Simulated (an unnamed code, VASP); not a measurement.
# In17Se15 (In_Se) in two plane-wave programs

Wanted: the spread between two codes on one cell, functional and k mesh. The structure shown is the end of the unnamed-code relaxation below.

Method: plane waves, with VASP 6.6.1 beside it; LDA, in the unnamed code.

## (1) The structure

The cell holds 32 atoms: 17 In and 15 Se. Its edges and angles: a = 15.864 Å, b = 11.652 Å, c = 23.000 Å, α = 90.0°, β = 90.0°, γ = 109.9°. It derives from InSe (InSe monolayer (from C2/m)), repeated 4×2×1. Vacuum lies along c. Nearest the centre at fractional (0.458, 0.333, 0.427): In7 at 0.22 Å, In12 at 2.78 Å, In6 at 2.81 Å, In11 at 2.86 Å, Se25 at 3.13 Å, Se19 at 4.10 Å, Se22 at 4.38 Å, Se26 at 4.47 Å. The cell carries charge +1.

## (2) the unnamed code: relaxation, LDA

The unnamed code runs on its PAW soft_1 files.

This run makes the geometry at which the two programs are then compared.

Contents of input.yaml:

```yaml
crystal:
  lattice:
    - [15.86376444, 0.0, 0.0]
    - [-3.96594111, 10.95661188, 0.0]
    - [0.0, 0.0, 23.0]
  atoms:
    - { symbol: In, position: [-0.00110654, -0.00442618, 0.51374974] }
    - { symbol: In, position: [0.05944726, 0.23778903, 0.48625026] }
    - { symbol: Se, position: [0.09996826, 0.39987302, 0.57273527] }
    - { symbol: Se, position: [0.20650174, 0.35418986, 0.4395013] }
    - { symbol: In, position: [-0.00110654, 0.49557382, 0.51374974] }
    - { symbol: In, position: [0.05944726, 0.73778903, 0.48625026] }
    - { symbol: Se, position: [0.09996826, 0.89987302, 0.57273527] }
    - { symbol: Se, position: [0.20837246, 0.83348983, 0.42726473] }
    - { symbol: In, position: [0.25481142, 0.00938701, 0.51538588] }
    - { symbol: In, position: [0.3048565, 0.26131252, 0.49955139] }
    - { symbol: Se, position: [0.34188727, 0.41245847, 0.58959613] }
    - { symbol: In, position: [0.45871979, 0.31430837, 0.42437631] }
    - { symbol: In, position: [0.2388962, 0.50841329, 0.52962143] }
    - { symbol: In, position: [0.30944726, 0.73778903, 0.48625026] }
    - { symbol: Se, position: [0.3693146, 0.93097934, 0.56904888] }
    - { symbol: Se, position: [0.45837246, 0.83348983, 0.42726473] }
    - { symbol: In, position: [0.50778614, -0.01362136, 0.49946926] }
    - { symbol: In, position: [0.58238284, 0.20564209, 0.44505351] }
    - { symbol: Se, position: [0.58030958, 0.35767867, 0.53748014] }
    - { symbol: Se, position: [0.73726711, 0.33172778, 0.40758273] }
    - { symbol: In, position: [0.47918575, 0.4919268, 0.52031506] }
    - { symbol: In, position: [0.55746448, 0.72921152, 0.48519719] }
    - { symbol: Se, position: [0.59996826, 0.89987302, 0.57273527] }
    - { symbol: Se, position: [0.70837246, 0.83348983, 0.42726473] }
    - { symbol: In, position: [0.74889346, -0.00442618, 0.51374974] }
    - { symbol: In, position: [0.80944726, 0.23778903, 0.48625026] }
    - { symbol: Se, position: [0.84996826, 0.39987302, 0.57273527] }
    - { symbol: Se, position: [0.95837246, 0.33348983, 0.42726473] }
    - { symbol: In, position: [0.74366088, 0.48229337, 0.49759787] }
    - { symbol: In, position: [0.80944726, 0.73778903, 0.48625026] }
    - { symbol: Se, position: [0.84996826, 0.89987302, 0.57273527] }
    - { symbol: Se, position: [0.95837246, 0.83348983, 0.42726473] }
total_charge: 1
basis:
  ecutwfc: 420
  xc_grid: 2
hamiltonian:
  xc: lda
  pseudopotentials: { kind: paw, paw: { folder: soft_1 }, xc_functional: pbe }
kpoints:
  mp_grid: { grid: [2, 3, 1] }
scf:
  occupations: { method: fermi_dirac, width: 0.01 }
  max_iter: 80
output:
  forces: true
relax:
  f_tol: 0.05
  max_steps: 12
  escape_saddle: false
```

Started as:

```
$ dft run input.yaml --threads 32 --pin off --max-ram 84787MiB --backend cuda --events-out ev --progress --plain --runs-dir out --max-vram 78GiB
```

The log of the run:

```text
[...]
Engine: dft, aarch64-unknown-linux-gnu
[...]
Pseudopotential: In, paw, valence charge 13, recommended cutoff 420 eV (normal), soft_1/In.paw
Pseudopotential: Se, paw, valence charge 16, recommended cutoff 420 eV (normal), soft_1/Se.paw
Functional definition: SPW92
[...]
Crystal: 32 atoms, lattice volume = 3997.702 Å³
Basis set: ecut = 420 eV, 78119 PW (Γ), exchange–correlation on 216×160×320 points (8 copies of the dense FFT grid, shifted against one another)
Bands: 276, of which v1, the nominal top of the filled ones, is band 230 counted from 1 (229 counted from 0)
[...]
Space group: P1 (ITA 1), of the structure as read, at distance tolerance 1.6e-4 Å
[...]
relax step   1: F+E_penalty+E_count = -173526.42411397 eV  Δ(F+E_penalty+E_count) = +0.000e0 eV  max|allowed force component| = 2.247e0 eV/Å  Δτ_max = 0.0000 Å  (9 SCF iters, dr2 threshold 6.25e-5 eV, [...]
[...]
preconditioner: auto → Resta (q_TF=auto, 1.903 Å⁻¹)  ε∞=1.6  [insulator: Δε(μ)=0.886 eV  Ē_g=13.786 eV  σ=0.010 eV  W_gap=1.00  n_scr=458 (ndim 8)  ℏωp=10.3 eV  f_vac=0.740  D(μ)=0.00/eV (n_scr^D=0)   [...]
SCF iter   2: F=—  HF=-173527.372773 eV  |F-HF|=—  |Δ(HF+E_count)|=   1.05e-1  Δρ=1.22e-3  dr2=1.38e-1  ethr=1.02e-4  ⟨swp⟩=4.2  Hψ=1241  notcnv=0  defer=161
[...]
SCF iter   7: F=-173527.345695 eV  HF=-173527.345697 eV  |F-HF|=1.82e-6  |Δ(HF+E_count)|=   1.36e-5  Δρ=2.27e-5  dr2=1.67e-5  ethr=2.17e-8  ⟨swp⟩=3.0  Hψ=3591  notcnv=0
SCF 2 converged in 7 iterations: F = -173527.345695 eV  dr2 = 1.67e-5
[...]
relax step   8: F+E_penalty+E_count = -173527.52295893 eV  Δ(F+E_penalty+E_count) = -2.769e-7 eV  max|allowed force component| = 1.906e-2 eV/Å  Δτ_max = 0.0000 Å  (4 SCF iters, accepted)
[...]
--- Forces (eV/Å), atoms counted from 1 ---
[...]
--- Relaxed structure (8 steps of the walk, 7 accepted, 0 SCFs on fresh bases) ---
[...]
```

Run time: 10 s. Hardware: 1 × NVIDIA GB200 (shared by up to 2 runs) with 32 threads of Arm Neoverse V2, shared host; peak memory 1.7 GiB.

## (3) VASP: single point, LDA

The same cell, functional (in two slightly different forms), mesh and smearing now go to VASP, with its own data sets.

Lines of VASP's logs that name or quote its potential files are left out.

Contents of INCAR:

```
SYSTEM = In17Se15
PREC = Accurate
ENCUT = 400
EDIFF = 1E-06
NELM = 120
ISMEAR = -1
SIGMA = 0.01
LREAL = Auto
ALGO = Normal
GGA = PW92
NELECT = 310
NBANDS = 180
LORBIT = 11
LWAVE = .FALSE.
LCHARG = .FALSE.
ISIF = 2
LASPH = .TRUE.
GGA_COMPAT = .FALSE.
EFERMI = MIDGAP
KPAR = 4
```

Contents of POSCAR:

```
In17Se15
1.0
   15.8637644400      0.0000000000      0.0000000000
   -3.9659411100     10.9566118800      0.0000000000
    0.0000000000      0.0000000000     23.0000000000
In Se
17 15
Direct
    0.9983100000      0.9968900000      0.5161800000
    0.0586600000      0.2432400000      0.4958900000
    0.9949800000      0.5003200000      0.5172300000
    0.0627200000      0.7450100000      0.4904100000
    0.2558100000      0.0103500000      0.5143600000
    0.3053200000      0.2623300000      0.4984100000
    0.4593100000      0.3162200000      0.4234300000
    0.2396300000      0.5093100000      0.5297900000
    0.3083500000      0.7463900000      0.4940700000
    0.5082500000      0.9882800000      0.4977800000
    0.5828100000      0.2072700000      0.4429200000
    0.4798800000      0.4925900000      0.5203900000
    0.5576300000      0.7296900000      0.4844700000
    0.7506500000      0.9883300000      0.5088000000
    0.8182300000      0.2321600000      0.4814300000
    0.7440500000      0.4827400000      0.4973200000
    0.8094600000      0.7312800000      0.4813900000
    0.0886900000      0.4034300000      0.5832500000
    0.2069200000      0.3561300000      0.4390200000
    0.1082300000      0.9133100000      0.5745100000
    0.2119100000      0.8436200000      0.4311000000
    0.3421200000      0.4116100000      0.5891000000
    0.3705800000      0.9327900000      0.5681600000
    0.4469100000      0.8030800000      0.4238400000
    0.5803300000      0.3569300000      0.5365600000
    0.7385700000      0.3331500000      0.4069700000
    0.6006700000      0.8978300000      0.5673200000
    0.7033600000      0.8221800000      0.4235800000
    0.8377400000      0.3937900000      0.5665500000
    0.9698300000      0.3424900000      0.4295000000
    0.8464900000      0.8874900000      0.5700700000
    0.9622900000      0.8381700000      0.4284900000
```

Contents of KPOINTS:

```
Automatic mesh
0
Gamma
2 3 1
0 0 0
```

Potentials, in the order of the species: In_d and Se (LDA family, release 64).

Started as:

```
$ mpirun -np 4 vasp_std
```

The log of the run:

```text
[banner, memory and clock lines left out]
running    4 mpi-ranks, on    1 nodes
[...]
|                                                                             |
|               ----> ADVICE to this user running VASP <----                  |
|                                                                             |
|     You enforced a specific xc type in the INCAR file but a different       |
|     [... a line on the potential file left out ...]
|     I HOPE YOU KNOW WHAT YOU ARE DOING!                                     |
|                                                                             |

 LDA part: xc-table for (Slater(with rela. corr.)+PW92), standard interpolation
 POSCAR, INCAR and KPOINTS ok, starting setup
[...]
entering main loop
       N       E                     dE             d eps       ncg     rms          rms(c)
DAV:   1     0.255136803364E+04    0.25514E+04   -0.10487E+05  1816   0.108E+03
DAV:   2     0.205834719574E+03   -0.23455E+04   -0.23149E+04  1792   0.314E+02
[...]
DAV:   5    -0.127166453244E+03   -0.57636E+00   -0.57592E+00  1816   0.661E+00BRMIX: very serious problems
 the old and the new charge density differ
 old charge density:   311.00000 new  310.00000
BRMIX: very serious problems
 the old and the new charge density differ
 old charge density:   311.00000 new  310.00000
BRMIX: very serious problems
 the old and the new charge density differ
 old charge density:   311.00000 new  310.00000
BRMIX: very serious problems
 the old and the new charge density differ
 old charge density:   311.00000 new  310.00000
    0.219E+01
DAV:   6    -0.122986822383E+03    0.41796E+01   -0.70743E+00  1840   0.175E+01    0.123E+01
DAV:   7    -0.122520271311E+03    0.46655E+00   -0.52799E+00  2136   0.797E+00    0.294E+00
DAV:   8    -0.122438802662E+03    0.81469E-01   -0.84213E-01  1856   0.485E+00    0.258E+00
DAV:   9    -0.122422959508E+03    0.15843E-01   -0.91592E-02  1912   0.976E-01    0.176E+00
[...]
DAV:  26    -0.122347813085E+03   -0.21595E-05   -0.35984E-08   864   0.131E-03    0.428E-04
DAV:  27    -0.122347814399E+03   -0.13139E-05   -0.17060E-08   832   0.974E-04    0.229E-04
DAV:  28    -0.122347815162E+03   -0.76267E-06    0.33573E-09   824   0.807E-04
   1 F= -.12234782E+03 E0= -.12234782E+03  d E =-.210283E-20
```

Parts of OUTCAR (step 3):

```text
  Total        2.0817062     -3.8217306     -2.7700589     -3.3302749     -0.0078314      0.0015871
  in kB        0.8342950     -1.5316527     -1.1101693     -1.3346897     -0.0031386      0.0006361
  external PRESSURE =      -0.6025090 kB  Pullay stress =       0.0000000 kB

 POSITION                                       TOTAL-FORCE (eV/Angst)
 -----------------------------------------------------------------------------------
     11.88335     10.92254     11.87214         0.000970      0.015110      0.005677
     -0.03411      2.66509     11.40547         0.002605     -0.018734      0.001976
     13.79989      5.48181     11.89629        -0.002346      0.020413     -0.006801
     -1.95969      8.16279     11.27943        -0.005074     -0.010489      0.006072
      4.01706      0.11340     11.83028        -0.012476      0.011030      0.005998
      3.80314      2.87425     11.46343         0.012528     -0.013153     -0.015507
      6.03228      3.46470      9.73889        -0.021712      0.021197     -0.010227
      1.78154      5.58031     12.18517        -0.000416      0.018210     -0.013972
      1.93145      8.17791     11.36361        -0.001006     -0.007746      0.005624
      4.14330     10.82820     11.44894         0.011283      0.023184      0.004987
      8.42354      2.27098     10.18716         0.009709     -0.029203      0.002616
      5.65912      5.39712     11.96897         0.003784     -0.003248     -0.008667
      5.95220      7.99493     11.14281         0.011555     -0.012569      0.012972
      7.98848     10.82875     11.70240         0.004915      0.016536      0.008193
[...]
-----------------------------------------------------------------------------------
    total drift:                               -0.018213     -0.018478     -0.005342

  FREE ENERGIE OF THE ION-ELECTRON SYSTEM (eV)
  ---------------------------------------------------
  free  energy   TOTEN  =      -122.3478151618 eV

  energy  without entropy=     -122.3478151618  energy(sigma->0) =     -122.34781516

[... 3 further parts left out ...]
[key lines of the parts left out:]
E-fermi :  -3.7948
```

## (4) Side by side

Known differences besides the potentials themselves: the cutoff is 420 eV in the unnamed code and 400 eV in VASP (PREC = Accurate, projectors in real space); VASP's log shows a relativistic correction to its local exchange, the unnamed code's none. Total energies have different zeros and are not compared.

The two programs side by side:

```csv
quantity,unnamed code,VASP,difference
gap on the k mesh (eV),0.938,0.938,0.000
```

The largest component of a force difference here is 31 meV/Å. A gap on the mesh is an upper bound, since the band edges may lie between its points. The cell carries a charge of +1 e against a uniform background, so its pressure also hangs on how the neutralising background is counted, and in a defect's cell a gap may be the spacing between its levels.

## (5) What came out

| Property | Result |
| --- | --- |
| r.m.s. force difference (single point, LDA) | 13 meV/Å |

**Reading.** The r.m.s. force difference is 13 meV/Å (single point, LDA), beyond the 12 meV/Å picked in this series as the mark of a large difference. The data sets hold unlike numbers of valence electrons (460 in the unnamed code and 310 in VASP), so part of the differences may come from the potentials. What causes the difference of the single point, LDA pair stays open here. How closely two codes agree says nothing of how well the functional describes the real material.

[Lines on the potential files, build, host, timing and source positions are cut from VASP's logs without a mark.]

[Logs are printed without paths, hosts, clocks, repeated set-up lines and the standing remarks that a program may print on its own settings, such as how far it seeks lower states.]

[Hosts, paths, dates, database ids (printed as entryN), source tags and the programs' standing remarks are cut or masked in the printed files.]

[VASP runs that did not converge can be left out without a line of their own.]
